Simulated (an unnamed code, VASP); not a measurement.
## MnSi (Brownleeite) in two plane-wave programs

One calculation is typed for both programs; each brings its own data sets and cutoff. How far apart do they land? The cell is taken from a series of runs on this material, whose earlier steps may have relaxed or scaled it; both programs get it as it stands.

Program: the unnamed code. Level of theory: plane waves, with VASP 6.6.1 beside it; single point at LDA. Results are calculated unless marked as measured.

### 1. Starting point

It takes space group P2_13 (No. 198, cubic). Conventional cell: a = 4.558 Å, b = 4.558 Å, c = 4.558 Å, α = 90.00°, β = 90.00°, γ = 90.00°. Mn has 7 Si at 2.31 to 2.54 Å nearest. Nearest to Si lie 7 Mn at 2.31 to 2.54 Å. Farther neighbours are not listed.

### 2. The unnamed code: single point, LDA

The unnamed code runs on its default PAW (the set named soft_2) files.

A single point gives forces, pressure and levels at one fixed geometry, so differences don't come from the geometry; what else differs is listed under the comparison.

input.yaml reads:

```yaml
crystal:
  lattice:
    - [4.558, 0.0, 0.0]
    - [0.0, 4.558, 0.0]
    - [0.0, 0.0, 4.558]
  atoms:
    - { symbol: Mn, position: [0.862, 0.638, 0.362], spin: 4.0 }
    - { symbol: Mn, position: [0.638, 0.362, 0.862], spin: -4.0 }
    - { symbol: Mn, position: [0.362, 0.862, 0.638], spin: 4.0 }
    - { symbol: Mn, position: [0.138, 0.138, 0.138], spin: -4.0 }
    - { symbol: Si, position: [0.155, 0.345, 0.655] }
    - { symbol: Si, position: [0.345, 0.655, 0.155] }
    - { symbol: Si, position: [0.655, 0.155, 0.345] }
    - { symbol: Si, position: [0.845, 0.845, 0.845] }
hamiltonian:
  xc: lda
  pseudopotentials: { kind: paw }
magnetization:
  spin_polarized: true
kpoints:
  mp_grid: { grid: [6, 6, 6] }
scf:
  occupations: { method: methfessel_paxton, width: 0.15 }
  n_extra_bands: 16
output:
  forces: true
  stress: true
  eigenvalues: true
```

The run is started by

```bash
$ dft run input.yaml --threads 4 --pin off --max-ram 9216MiB --backend cpu --events-out ev --progress --plain --runs-dir out
```

Numbers of over 12 decimals in the logs are rounded to 6 here.

Output:

```text
scf.n_extra_bands = 16 over 38 filled bands (N_el = 76.0): the run solves 54 bands
Engine: dft, aarch64-unknown-linux-gnu
Pseudopotentials: kind: paw
Pseudopotential: Mn, paw, valence charge 15, recommended cutoff 420 eV (normal), Mn.paw
Pseudopotential: Si, paw, valence charge 4, recommended cutoff 420 eV (normal), Si.paw
Functional definition: SPW92
  exchange = slater_x
  correlation = pw_c
Crystal: 8 atoms, lattice volume = 94.694 Å³
Basis set: ecut = 420 eV, 1863 PW (Γ)
Bands: 54, of which v1, the nominal top of the filled ones, is band 38 counted from 1 (37 counted from 0)
Symmetry: 2 space group operations
Space group: P21 (ITA 4), of the structure as read, at distance tolerance 4.6e-5 Å
Magnetic group: BNS 19.27 (UNI 125), of the structure as read, at distance tolerance 4.6e-5 Å
k-points: 80 of 216 (time reversal used)
Non-local potential: Mn, projectors of the file, l = 0: 3, l = 1: 2, l = 2: 3, l = 3: 1
Non-local potential: Si, projectors of the file, l = 0: 2, l = 1: 2, l = 2: 2
PAW form: soft (Blöchl's): semilocal exchange-correlation on the pseudo side does not see the compensation charge
PAW frozen core: Mn, regenerated for the run's functional, and the local potential with it (the file was generated under x = pbe(κ = 0.804, μ = 0.219515), c = pbe(β = 0.066725))
PAW frozen core: Si, regenerated for the run's functional, and the local potential with it (the file was generated under x = pbe(κ = 0.804, μ = 0.219515), c = pbe(β = 0.066725))
PAW one-centre angular grid: Mn, 590 points (default); XC on 64 Gauss nodes
PAW one-centre angular grid: Si, 110 points (default); XC on 64 Gauss nodes
Initial density: superposition of atomic densities (chi_scale 0.1, normalization cell)
Starting moments: Σ|m| = 16 μB on 4 of 8 sites
Starting magnetic order: altermagnet, d-wave, planar spin-momentum locking; spin-degenerate planes through Γ normal to [0 0 1], [0 1 0] of the run's lattice
Initial wavefunctions: pseudopotential atomic-orbital guess
Functional: x = slater, c = lda
SCF iter   1: F=—  HF=-17810.982485 eV  |F-HF|=—  |Δ(HF+E_count)|=         —  Δρ=2.35e-1 (↑2.35e-1 ↓2.35e-1)  dr2=1.05e1  dr2_m=4.46e1  M=-0.000 μB ∫|m|=3.284 μB  β_m=0.30  ethr=3.10e-3  ⟨swp⟩=6.2  Hψ=34091  notcnv=0  defer=140
Mixer restart at iter 1: flushing history
preconditioner: auto → Kerker (q_TF=auto, 2.630 Å⁻¹)  [metal: Δε(μ)=0.001 eV  Ē_g=7.421 eV  σ=0.150 eV  W_gap=0.00  n_scr=26 (ndim 8)  ℏωp=25.3 eV  f_vac=0.000  D(μ)=8.72/eV (n_scr^D=92)]
spin=Collinear: Kerker preconditioning applied to the charge; magnetization (m = ρ↑ − ρ↓) channel mixes plain (no charge-response kernel on spin).
SCF iter   2: F=—  HF=-17800.991049 eV  |F-HF|=—  |Δ(HF+E_count)|=    9.99e0  Δρ=1.35e-1 (↑1.35e-1 ↓1.35e-1)  dr2=8.62e-1  dr2_m=1.57e1  M=-0.001 μB ∫|m|=4.532 μB  β_m=0.48  ethr=3.10e-3  ⟨swp⟩=3.0  Hψ=16802  notcnv=0  defer=1310
SCF iter   3: F=—  HF=-17803.558100 eV  |F-HF|=—  |Δ(HF+E_count)|=    2.57e0  Δρ=7.00e-2 (↑6.99e-2 ↓7.00e-2)  dr2=5.01e-1  dr2_m=4.14e0  M=0.002 μB ∫|m|=3.384 μB  β_m=0.64  ethr=1.13e-3  ⟨swp⟩=3.0  Hψ=16465  notcnv=0  defer=1290
SCF iter   4: F=—  HF=-17803.760492 eV  |F-HF|=—  |Δ(HF+E_count)|=   2.02e-1  Δρ=1.28e-2 (↑1.28e-2 ↓1.26e-2)  dr2=4.65e-1  dr2_m=7.81e-2  M=0.000 μB ∫|m|=2.138 μB  β_m=0.81  ethr=6.59e-4  ⟨swp⟩=2.1  Hψ=14767  notcnv=0  defer=1258
SCF iter   5: F=—  HF=-17803.478466 eV  |F-HF|=—  |Δ(HF+E_count)|=   2.82e-1  Δρ=1.47e-2 (↑1.43e-2 ↓1.47e-2)  dr2=6.57e-1  dr2_m=1.29e-2  M=0.006 μB ∫|m|=0.739 μB  β_m=0.90  ethr=6.12e-4  ⟨swp⟩=2.0  Hψ=13591  notcnv=0  defer=1278
SCF iter   6: F=—  HF=-17803.663004 eV  |F-HF|=—  |Δ(HF+E_count)|=   1.85e-1  Δρ=8.90e-3 (↑8.90e-3 ↓7.80e-3)  dr2=1.45e-1  dr2_m=2.36e-2  M=-0.004 μB ∫|m|=1.108 μB  β_m=0.95  ethr=6.12e-4  ⟨swp⟩=2.1  Hψ=12051  notcnv=0  defer=1274
SCF iter   7: F=—  HF=-17803.690808 eV  |F-HF|=—  |Δ(HF+E_count)|=   2.78e-2  Δρ=6.49e-3 (↑3.92e-3 ↓6.49e-3)  dr2=2.51e-2  dr2_m=1.87e-2  M=0.027 μB ∫|m|=1.212 μB  β_m=0.74  ethr=1.91e-4  ⟨swp⟩=2.0  Hψ=11677  notcnv=0  defer=1274
SCF iter   8: F=—  HF=-17803.687803 eV  |F-HF|=—  |Δ(HF+E_count)|=   3.00e-3  Δρ=3.59e-3 (↑3.46e-3 ↓3.59e-3)  dr2=5.71e-3  dr2_m=9.54e-3  M=0.018 μB ∫|m|=1.173 μB  β_m=0.87  ethr=3.31e-5  ⟨swp⟩=1.6  Hψ=9511  notcnv=0  defer=1274
SCF iter   9: F=—  HF=-17803.926914 eV  |F-HF|=—  |Δ(HF+E_count)|=         —  Δρ=4.00e-2 (↑4.00e-2 ↓3.99e-2)  dr2=1.31e-3  dr2_m=1.39e0  M=1.965 μB ∫|m|=2.084 μB  β_m=0.87  ethr=7.52e-6  ⟨swp⟩=2.0  Hψ=11145  notcnv=0  defer=1274
[...]
iteration 15: the input's own smearing fills from here on; a Gaussian of 0.15 eV has filled iterations ahead of it
SCF iter  16: F=—  HF=-17803.754911 eV  |F-HF|=—  |Δ(HF+E_count)|=   9.92e-4  S|Δr|=    0.00e0  Δρ=2.42e-3 (↑1.99e-3 ↓2.42e-3)  dr2=2.15e-2  dr2_m=3.44e-4  M=3.576 μB ∫|m|=4.046 μB  β_m=0.46  ethr=1.77e-7  ⟨swp⟩=2.1  Hψ=13587  notcnv=0  defer=1102  recentre
SCF iter  17: F=—  HF=-17803.754318 eV  |F-HF|=—  |Δ(HF+E_count)|=   5.93e-4  S|Δr|=    0.00e0  Δρ=1.49e-3 (↑1.42e-3 ↓1.49e-3)  dr2=7.65e-3  dr2_m=4.31e-4  M=3.569 μB ∫|m|=4.038 μB  β_m=0.08  ethr=1.77e-7  ⟨swp⟩=2.2  Hψ=13952  notcnv=0  defer=1102
SCF iter  18: F=—  HF=-17803.754077 eV  |F-HF|=—  |Δ(HF+E_count)|=   2.42e-4  S|Δr|=    0.00e0  Δρ=7.30e-4 (↑7.30e-4 ↓6.34e-4)  dr2=2.08e-4  dr2_m=3.64e-4  M=3.574 μB ∫|m|=4.043 μB  β_m=0.10  ethr=1.77e-7  ⟨swp⟩=2.8  Hψ=13381  notcnv=0  defer=1102
SCF iter  19: F=—  HF=-17803.754160 eV  |F-HF|=—  |Δ(HF+E_count)|=   8.32e-5  S|Δr|=    0.00e0  Δρ=5.54e-4 (↑5.54e-4 ↓4.24e-4)  dr2=1.38e-5  dr2_m=2.07e-4  M=3.588 μB ∫|m|=4.060 μB  β_m=0.29  ethr=1.77e-7  ⟨swp⟩=2.0  Hψ=8947  notcnv=0  defer=1102
SCF iter  20: F=—  HF=-17803.754267 eV  |F-HF|=—  |Δ(HF+E_count)|=   1.07e-4  S|Δr|=    0.00e0  Δρ=5.09e-5 (↑5.09e-5 ↓4.66e-5)  dr2=3.51e-6  dr2_m=1.09e-6  M=3.627 μB ∫|m|=4.109 μB  β_m=0.41  ethr=1.82e-8  ⟨swp⟩=2.1  Hψ=13610  notcnv=0  defer=1102
SCF iter  21: F=—  HF=-17803.754267 eV  |F-HF|=—  |Δ(HF+E_count)|=   4.63e-7  S|Δr|=    0.00e0  Δρ=3.42e-5 (↑3.42e-5 ↓2.97e-5)  dr2=3.62e-6  dr2_m=1.10e-7  M=3.629 μB ∫|m|=4.112 μB  β_m=0.67  ethr=4.62e-9  ⟨swp⟩=2.0  Hψ=8923  notcnv=0  defer=1097
SCF iter  22: F=—  HF=-17803.754267 eV  |F-HF|=—  |Δ(HF+E_count)|=   7.10e-8  S|Δr|=    0.00e0  Δρ=1.01e-5 (↑1.01e-5 ↓3.38e-6)  dr2=1.86e-7  dr2_m=1.39e-8  M=3.629 μB ∫|m|=4.112 μB  β_m=0.80  ethr=4.62e-9  ⟨swp⟩=1.0  Hψ=7546  notcnv=0  defer=1097
iter 23 met the thresholds in force, and the SCF goes on: an eigenvalue changes by 0.99 meV, over its tolerance of 0.50 meV (output.eigenvalues, Limitations)
SCF iter  23: F=-17803.754267 eV  HF=-17803.754267 eV  |F-HF|=8.38e-8  |Δ(HF+E_count)|=   1.35e-9  S|Δr|=    0.00e0  Δρ=7.70e-6 (↑1.19e-6 ↓7.70e-6)  dr2=9.25e-8  dr2_m=1.03e-8  M=3.630 μB ∫|m|=4.112 μB  β_m=0.90  ethr=1.32e-10  ⟨swp⟩=9.8  Hψ=34661  notcnv=0
SCF iter  24: F=-17803.754267 eV  HF=-17803.754267 eV  |F-HF|=4.82e-8  |Δ(HF+E_count)|=   3.55e-9  S|Δr|=    0.00e0  Δρ=5.22e-6 (↑1.47e-6 ↓5.22e-6)  dr2=4.75e-8  dr2_m=3.44e-9  M=3.629 μB ∫|m|=4.112 μB  ethr=1.22e-10  ⟨swp⟩=2.0  Hψ=22642  notcnv=0
SCF 1 converged in 24 iterations: F = -17803.754267 eV  dr2 = 4.75e-8
  greatest PAW one-centre occupation: 1.001 electrons in one spin orbital (limit 2), on the Mn atom at site 3 (counted from 0), in its partial waves of l = 1
WARN: the starting moments were not kept: 2 of 4 ended reversed and 2 kept their direction, counting a site from 0.1 of the cell's largest site moment. The largest reversed, site 3 (counted from 0, in the order of the report's site_moments_mub), started with -4.0 μB and closes at +9.1e-1 μB in its sphere. The starting moments cancel, and the net magnetisation is 3.7e0 μB in size, over 0.1 of its absolute magnetisatio [...]
this state was not tested for a lower state beside it, because cold or Methfessel-Paxton smearing, or corrected tetrahedra, fill the levels in a way that the test cannot read (fill_not_monotonic; see scf.lower_state_search)
SCF converged after 24 iterations
an eigenvalue changed by more than its tolerance at an iteration that met the thresholds in force, so the SCF went on 1 time: the last check found none over its tolerance
Magnetization: 3.6295 μB (39.8147 up, 36.1853 down)
Absolute magnetization: 4.1124 μB (∫|ρ↑−ρ↓|, with the PAW one-centre terms)
Spin contamination: 0.0474 ħ² per cell (⟨S²⟩ above its minimum at these occupations)
Per-site moments (μB) at R_I (Å): [(0.908089, 0.954172), (0.907976, 0.954172), (0.908089, 0.954172), (0.907976, 0.954172), (-0.032382, 0.954172), (-0.032382, 0.954172), (-0.032382, 0.954172), (-0.032382, 0.954172)]
Free energy (F): -17803.754267 eV
Harris-Foulkes:  -17803.754267 eV  (|F-HF|=4.82e-8)
Internal energy: -17803.747803 eV  (E = F + TS)
E sigma→0 (E₀):  -17803.752651 eV
Entropy (-TS):   -0.006464 eV (-0.808 meV/atom)
Fermi energy:    15.237491 eV
--- Per-component energies (eV) ---
  E_band       = -759.920167
  E_kinetic    = 1417.050177
  E_local      = -8659.854006  (includes V_loc(G=0)·N_el)
  E_nonlocal   = 1073.806355
  E_hartree    = 3699.817761
  E_xc         = -686.458509
  E_vxc        = -790.203806  (∫ρ·V_xc dr)
  E_paw        = -6909.038126  (= ΣΔE_a)
  E_vpaw       = -1200.354235  (= ΣTr[D̂ρ^β])
  E_aug_tail   = -0.000017  (compensation charges beyond the density's cutoff)
  E_ewald      = -7740.944573
  E_core_change = 1.873135  (= ΣΔE_core)
  E_smearing   = -0.006464  (= −TS)
  E_closure    = -0.000000  (closes the sum)
  Σ components = -17803.754267   (vs F -17803.754267, Δ=0.00e0)
--- Forces (eV/Å), atoms counted from 1 ---
  atom   1  Mn     0.23150909    -0.23149148     0.23151762
  atom   2  Mn    -0.23151382     0.23152955     0.23150451
  atom   3  Mn     0.23150909     0.23149148    -0.23151762
  atom   4  Mn    -0.23151382    -0.23152955    -0.23150451
  atom   5  Si     0.02284339    -0.02283478     0.02282442
  atom   6  Si    -0.02285600     0.02286568     0.02287681
  atom   7  Si     0.02284339     0.02283478    -0.02282442
  atom   8  Si    -0.02285600    -0.02286568    -0.02287681
  max |Σ_I F_I| component: 3.47e-5 eV/Å
--- Stress (GPa, compression-positive) ---
      -17.256966       0.000000       0.000000
        0.000000     -17.256931       0.000039
        0.000000       0.000040     -17.256958
  P = ⅓ Tr σ = -17.2570 GPa (-172.570 kbar)
--- Band table (eV; the first three rows and the last of 160) ---
  k-point 0 ↑: bands = [... 34 lower, 13.4413, 14.9965, 14.9966, 14.9966, 15.0802, 15.0802, 16.0211, 16.0212, ... 12 higher]
  k-point 1 ↑: bands = [... 34 lower, 13.7109, 14.7503, 14.8214, 15.0263, 15.0846, 15.2577, 15.7621, 15.9425, ... 12 higher]
  k-point 2 ↑: bands = [... 34 lower, 13.8011, 14.3676, 14.7505, 14.8969, 15.1265, 15.2978, 15.5773, 15.7342, ... 12 higher]
  k-point 79 ↓: bands = [... 34 lower, 15.2702, 15.2702, 15.4453, 15.4453, 15.4453, 15.4453, 16.4821, 16.4821, ... 12 higher]
```

The job ended after 68 s (4 threads of Arm Neoverse V1, shared host; peak memory 0.93 GiB).

The run ends at a pressure of -17.26 GPa, with forces up to 0.40 eV/Å.

(Part 1 of 2 ends here.)

[Lines on the potential files, build, host, timing and source positions are cut from VASP's logs without a mark.]

[Logs are printed without paths, hosts, clocks, repeated set-up lines and the standing remarks that a program may print on its own settings, such as how far it seeks lower states.]

[Hosts, paths, dates, database ids (printed as entryN), source tags and the programs' standing remarks are cut or masked in the printed files.]
